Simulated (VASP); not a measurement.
# Na2BrCl (R-3m) in VASP: single point with PBEsol

Aim: the single point of Na2BrCl with PBEsol.

Program: VASP 6.6.1. These are calculated values, not measurements. Logs are shortened: lines on timing, memory, paths and dates and some standing lists are left out, and cuts for length are marked.

### 1 The cell of the first run

The structure is trigonal, space group R-3m (No. 166). Conventional cell: a = 4.088 Å, b = 4.088 Å, c = 18.854 Å, α = 90.00°, β = 90.00°, γ = 120.00°. Na (site symmetry 3m) is surrounded by 3 Br at 2.83 Å and 3 Cl at 2.84 Å. Br (site symmetry -3m) has 6 Na at 2.83 Å as nearest neighbours. Around Cl (site symmetry -3m) lie 6 Na at 2.84 Å.

The cell comes from a database or a generator and needn't be the stable form of this composition.

### 2 Single point, PBEsol (strained and moved within a subgroup)

Contents of INCAR:

```
SYSTEM = Na2BrCl
PREC = Accurate
ENCUT = 520
EDIFF = 1E-6
ISMEAR = 0
SIGMA = 0.02
LREAL = .False.
LASPH = .True.
NELM = 80
ALGO = Normal
ISIF = 2
LWAVE = .False.
LCHARG = .True.
GGA = PS
LELF = .True.
LVHAR = .True.
NBANDS = 22
```

Contents of KPOINTS:

```
regular mesh
0
Gamma
  9 9 9
  0 0 0
```

Contents of POSCAR:

```
Na2BrCl
1.0
    2.0439649507      1.1800837144      6.2845967907
   -2.0439649507      1.1800837144      6.2845967907
    0.0000000000     -2.3601674290      6.2845967907
Na Br Cl
2 1 1
Direct
    0.2499448615      0.2499448615      0.2499448615
    0.7500551385      0.7500551385      0.7500551385
    0.5000000000      0.5000000000      0.5000000000
    0.0000000000      0.0000000000      0.0000000000
```

Potentials or basis: VASP PAW PBE potentials, release 64 (Na_pv, Br, Cl).

Launch:

```
$ cat potpaw_PBE.64/Na_pv/POTCAR potpaw_PBE.64/Br/POTCAR potpaw_PBE.64/Cl/POTCAR > POTCAR
$ mpirun -np 1 vasp_std > vasp.out
```

OUTCAR:

```text
SYSTEM = Na2BrCl
   PREC = Accurate
   ENCUT = 520
   EDIFF = 1E-6
   ISMEAR = 0
   LREAL = .False.
   LASPH = .True.
   NELM = 80
   ISIF = 2
   GGA = PS

 ion  position               nearest neighbor table
   1  0.250  0.250  0.250-
   2  0.750  0.750  0.750-
   3  0.500  0.500  0.500-
   4  0.000  0.000  0.000-

  LATTYP: Found a trigonal (rhomboedric) cell.
 ALAT       =     6.7131622291
 COS(alpha) =     0.8145945058

  Lattice vectors:

 A1 = (   2.0439649507,   1.1800837144,   6.2845967907)
 A2 = (  -2.0439649507,   1.1800837144,   6.2845967907)
 A3 = (   0.0000000000,  -2.3601674290,   6.2845967907)

Analysis of symmetry for initial positions (statically):
=====================================================================
 Subroutine PRICEL returns:
 Original cell was already a primitive cell.

 Routine SETGRP: Setting up the symmetry group for a
 trigonal (rhombohedral) supercell.

 Subroutine GETGRP returns: Found 12 space group operations
 (whereof 12 operations were pure point group operations)
 out of a pool of 12 trial point group operations.

The static configuration has the point symmetry D_3d.

Analysis of symmetry for dynamics (positions and initial velocities):
=====================================================================
 Subroutine PRICEL returns:
 Original cell was already a primitive cell.

 Routine SETGRP: Setting up the symmetry group for a
 trigonal (rhombohedral) supercell.

 Subroutine GETGRP returns: Found 12 space group operations
 (whereof 12 operations were pure point group operations)
 out of a pool of 12 trial point group operations.

The dynamic configuration has the point symmetry D_3d.

 Subroutine INISYM returns: Found 12 space group operations
 (whereof 12 operations are pure point group operations),
 and found     1 'primitive' translations

----------------------------------------------------------------------------------------

                                     Primitive cell

  volume of cell :      90.9526

  direct lattice vectors                    reciprocal lattice vectors
     2.043964951  1.180083714  6.284596791     0.244622590  0.141232918  0.053039733
    -2.043964951  1.180083714  6.284596791    -0.244622590  0.141232918  0.053039733
     0.000000000 -2.360167429  6.284596791     0.000000000 -0.282465836  0.053039733

  length of vectors
     6.713162229  6.713162229  6.713162229     0.287402439  0.287402439  0.287402439

  position of ions in fractional coordinates (direct lattice)
     0.249944861  0.249944861  0.249944861
     0.750055139  0.750055139  0.750055139
     0.500000000  0.500000000  0.500000000
     0.000000000  0.000000000  0.000000000

  ion indices of the primitive-cell ions
   primitive index   ion index
                 1           1
                 2           2
                 3           3
                 4           4

----------------------------------------------------------------------------------------

 KPOINTS: regular mesh

Automatic generation of k-mesh.
 Grid dimensions read from file:
 generate k-points for:    9    9    9

 Generating k-lattice:

  Cartesian coordinates                     Fractional coordinates (reciprocal lattice)
     0.027180288  0.015692546  0.005893304     0.111111111  0.000000000  0.000000000
    -0.027180288  0.015692546  0.005893304     0.000000000  0.111111111  0.000000000
     0.000000000 -0.031385093  0.005893304     0.000000000  0.000000000  0.111111111

  Length of vectors
     0.031933604  0.031933604  0.031933604

  Shift w.r.t. Gamma in fractional coordinates (k-lattice)
     0.000000000  0.000000000  0.000000000

 Subroutine IBZKPT returns following result:
 ===========================================

 Found     85 irreducible k-points:

 Following reciprocal coordinates:
            Coordinates               Weight
  0.000000  0.000000  0.000000      1.000000
  0.111111  0.000000  0.000000      6.000000
  0.222222  0.000000  0.000000      6.000000
  0.333333  0.000000 -0.000000      6.000000
  0.444444  0.000000  0.000000      6.000000
  0.111111  0.111111  0.000000      6.000000
[... 16 lines left out ...]
 -0.333333  0.333333  0.000000      6.000000
  0.444444  0.444444  0.000000      6.000000
 [... further k-points ...]
   k-points           NKPTS =     85   k-points in BZ     NKDIM =     85   number of bands    NBANDS=     22
   number of dos      NEDOS =    301   number of ions     NIONS =      4
   total plane-waves  NPLWV = 125000
   dimension x,y,z NGX =    50 NGY =   50 NGZ =   50
   dimension x,y,z NGXF=   100 NGYF=  100 NGZF=  100
   ions per type =               2   1   1
   NGX,Y,Z   is equivalent  to a cutoff of  12.38, 12.38, 12.38 a.u.
   NGXF,Y,Z  is equivalent  to a cutoff of  24.76, 24.76, 24.76 a.u.
 SYSTEM =  Na2BrCl
   PREC   = accura    normal or accurate (medium, high low for compatibility)
   ISTART =      0    job   : 0-new  1-cont  2-samecut
   ICHARG =      2    charge: 1-file 2-atom 10-const
   ISPIN  =      1    spin polarized calculation?
   LNONCOLLINEAR =      F non collinear calculations
   LSORBIT =      F    spin-orbit coupling
   LASPH  =      T    aspherical Exc in radial PAW
   ENCUT  =  520.0 eV  38.22 Ry    6.18 a.u.  12.48 12.48 12.48*2*pi/ulx,y,z
   NELM   =     80;   NELMIN=  2; NELMDL= -5     # of ELM steps
   EDIFF  = 0.1E-05   stopping-criterion for ELM
   LREAL  =      F    real-space projection
   EDIFFG = 0.1E-04   stopping-criterion for IOM
   NSW    =      0    number of steps for IOM
   IBRION =     -1    ionic relax: 0-MD 1-quasi-New 2-CG
   NFREE  =      0    steps in history (QN), initial steepest desc. (CG)
   ISIF   =      2    stress and relaxation
   ISYM   =      2    0-nonsym 1-usesym 2-fastsym
   POTIM  = 0.5000    time-step for ionic-motion
   TEBEG  =    0.0;   TEEND  =   0.0 temperature during run
   PSTRESS=    0.0 pullay stress
   NELECT =      28.0000    total number of electrons
   NUPDOWN=      -1.0000    fix difference up-down
   EMIN   =  10.00;   EMAX   =-10.00  energy-range for DOS
   EFERMI =   0.00;   METHOD = LEGACY
   ISMEAR =     0;   SIGMA  =   0.02  broadening in eV -4-tet -1-fermi 0-gaus
   EFERMI_NEDOS =   21; number of points for ismear=-14 and -15
   IALGO  =     38    algorithm
   IMIX   =      4    mixing-type and parameters
     AMIX     =   0.40;   BMIX     =  1.00
     AMIX_MAG =   1.60;   BMIX_MAG =  1.00
  volume/ion in A,a.u.               =      22.74       153.44
  Fermi-wavevector in a.u.,A,eV,Ry     =   1.105408  2.088918 16.625319  1.221926
  Thomas-Fermi vector in A             =   2.241894
   LORBIT       =      0    0 simple, 1 ext, 2 COOP (PROOUT), +10 PAW based schemes
   GGA     = PS    functional components
   LHFCALC =     F    Hartree Fock is set to
   AEXX    =    0.0000 exact exchange contribution
   IVDW    =     0    specifies the selected vdW correction
   LEPSILON=     F    determine dielectric tensor
   LRPA    =     F    only Hartree local field effects (RPA)
 non-spin polarized calculation
 Gauss-broadening in eV      SIGMA  =   0.02
  energy-cutoff  :      520.00
  volume of cell :       90.95
 maximum number of plane-waves:      2480
 NGX is ok and might be reduce to    50
   NGX = 25   NGY = 25   NGZ = 25

 number of electron      27.9999987 magnetization

 Free energy of the ion-electron system (eV)
  ---------------------------------------------------
  ext. energy  EPLUGINS =         0.00000000
  ---------------------------------------------------
  free energy    TOTEN  =       -13.28552384 eV

  energy without entropy =      -13.28552384  energy(sigma->0) =      -13.28552384

 E-fermi :  -0.0229     XC(G=0):  -8.5375

 val. band max:       -0.2082456808   @ k =   0.0000   0.0000   0.0000
 cond. band min:       4.3181808385   @ k =   0.0000   0.0000   0.0000
 fundamental gap:      4.5264265193
 Fermi energy:        -0.0229030271

 k-point     1 :       0.0000    0.0000    0.0000
  band No.  band energies     occupation
      1     -21.3382      2.00000
      2     -21.3044      2.00000
      3     -21.3010      2.00000
      4     -21.3010      2.00000
      5     -21.2980      2.00000
      6     -21.2980      2.00000
[... 14 lines left out ...]
     21      10.6925      0.00000
     22      10.8264      0.00000

 k-point     2 :       0.1111    0.0000    0.0000
  band No.  band energies     occupation
      1     -21.3364      2.00000
      2     -21.3049      2.00000
      3     -21.3027      2.00000
      4     -21.3013      2.00000
      5     -21.3006      2.00000
      6     -21.2985      2.00000
[... 14 lines left out ...]
     21      10.6109      0.00000
     22      10.8198      0.00000

 k-point     3 :       0.2222    0.0000    0.0000
  band No.  band energies     occupation
      1     -21.3316      2.00000
      2     -21.3075      2.00000
      3     -21.3069      2.00000
      4     -21.3064      2.00000
      5     -21.3021      2.00000
      6     -21.2998      2.00000
[... 14 lines left out ...]
     21      10.4389      0.00000
     22      10.6902      0.00000

 k-point     4 :       0.3333    0.0000   -0.0000
  band No.  band energies     occupation
      1     -21.3254      2.00000
      2     -21.3142      2.00000
      3     -21.3126      2.00000
      4     -21.3090      2.00000
      5     -21.3030      2.00000
      6     -21.3013      2.00000
[... 14 lines left out ...]
     21      10.7792      0.00000
     22      11.1996      0.00000

 k-point     5 :       0.4444    0.0000    0.0000
  band No.  band energies     occupation
      1     -21.3206      2.00000
      2     -21.3176      2.00000
      3     -21.3161      2.00000
      4     -21.3126      2.00000
      5     -21.3034      2.00000
      6     -21.3025      2.00000
[... 417 lines left out ...]
 k-point    22 :      -0.4444    0.3333   -0.0000
  band No.  band energies     occupation
      1     -21.3252      2.00000
      2     -21.3215      2.00000
      3     -21.3123      2.00000
      4     -21.3076      2.00000
      5     -21.3059      2.00000
      6     -21.3034      2.00000
[... 14 lines left out ...]
     21      10.9471      0.00000
     22      11.9468      0.00000

 k-point    23 :      -0.3333    0.3333    0.0000
  band No.  band energies     occupation
      1     -21.3217      2.00000
      2     -21.3180      2.00000
      3     -21.3167      2.00000
      4     -21.3096      2.00000
      5     -21.3075      2.00000
      6     -21.3042      2.00000
[... 14 lines left out ...]
     21      10.9157      0.00000
     22      11.6844      0.00000

 k-point    24 :       0.4444    0.4444    0.0000
  band No.  band energies     occupation
      1     -21.3295      2.00000
      2     -21.3243      2.00000
      3     -21.3076      2.00000
      4     -21.3070      2.00000
      5     -21.3055      2.00000
      6     -21.2989      2.00000
[... 14 lines left out ...]
     21      10.9299      0.00000
     22      13.3517      0.00000

 [... further k-points ...]

------------------------ aborting loop because EDIFF is reached ----------------------------------------

  FORCE on cell =-STRESS in cart. coord.  units (eV):
  Direction    XX          YY          ZZ          XY          YZ          ZX
  --------------------------------------------------------------------------------------
  -------------------------------------------------------------------------------------
  Total        0.6969867      0.6969867      1.3124190      0.0000000     -0.0000000      0.0000000
  in kB       12.2777887     12.2777887     23.1189538      0.0000000     -0.0000000      0.0000000
  external PRESSURE =      15.8915104 kB  Pullay stress =       0.0000000 kB

 VOLUME and BASIS-vectors are now :
 -----------------------------------------------------------------------------
  energy-cutoff  :      520.00
  volume of cell :       90.95
      direct lattice vectors                 reciprocal lattice vectors
     2.043964951  1.180083714  6.284596791     0.244622590  0.141232918  0.053039733
    -2.043964951  1.180083714  6.284596791    -0.244622590  0.141232918  0.053039733
     0.000000000 -2.360167429  6.284596791     0.000000000 -0.282465836  0.053039733

 POSITION                                       TOTAL-FORCE (eV/Angst)
 -----------------------------------------------------------------------------------
      0.00000     -0.00000      4.71241         0.000000     -0.000000      0.339296
      0.00000     -0.00000     14.14138         0.000000      0.000000     -0.339296
      0.00000     -0.00000      9.42690        -0.000000     -0.000000     -0.000000
      0.00000      0.00000      0.00000         0.000000     -0.000000     -0.000000
 -----------------------------------------------------------------------------------
    total drift:                                0.000000      0.000000      0.000000

  FREE ENERGIE OF THE ION-ELECTRON SYSTEM (eV)
  ---------------------------------------------------
  free  energy   TOTEN  =       -13.2855238429 eV

  energy  without entropy=      -13.2855238429  energy(sigma->0) =      -13.28552384
```

Wall time 5.9 min (1 thread of Intel Xeon 6975P-C, shared host); peak memory 0.44 GiB.

What came out:

```yaml
Free_energy: -13.2855 eV
Pressure: 1.6 GPa
Largest_force: 0.339 eV/Å
Band_gap_on_the_k_mesh: 4.53 eV, direct
```

Forces in eV/Å, atoms in the order of the input:
```
Na   0.000  0.000  0.339
Na   0.000  0.000 -0.339
Br   0.000  0.000  0.000
Cl   0.000  0.000  0.000
```

Stress tensor (GPa, compression positive):
```
1.23 0.00 0.00
0.00 1.23 0.00
0.00 0.00 2.31
```

Levels at points of the mesh, in eV from the valence-band top:
```tsv
k point	band 10	band 11	band 12	band 13	band 14	band 15	band 16	band 17	band 18	band 19
(0.00, 0.00, 0.00)	-0.68	-0.68	-0.14	-0.14	0.00	4.53	6.30	9.66	9.66	10.07
```

Caveat: the PAW data sets were made with another functional, which shifts forces and pressure a little; an odd mesh through Γ misses points on the zone boundary, where band edges often lie.
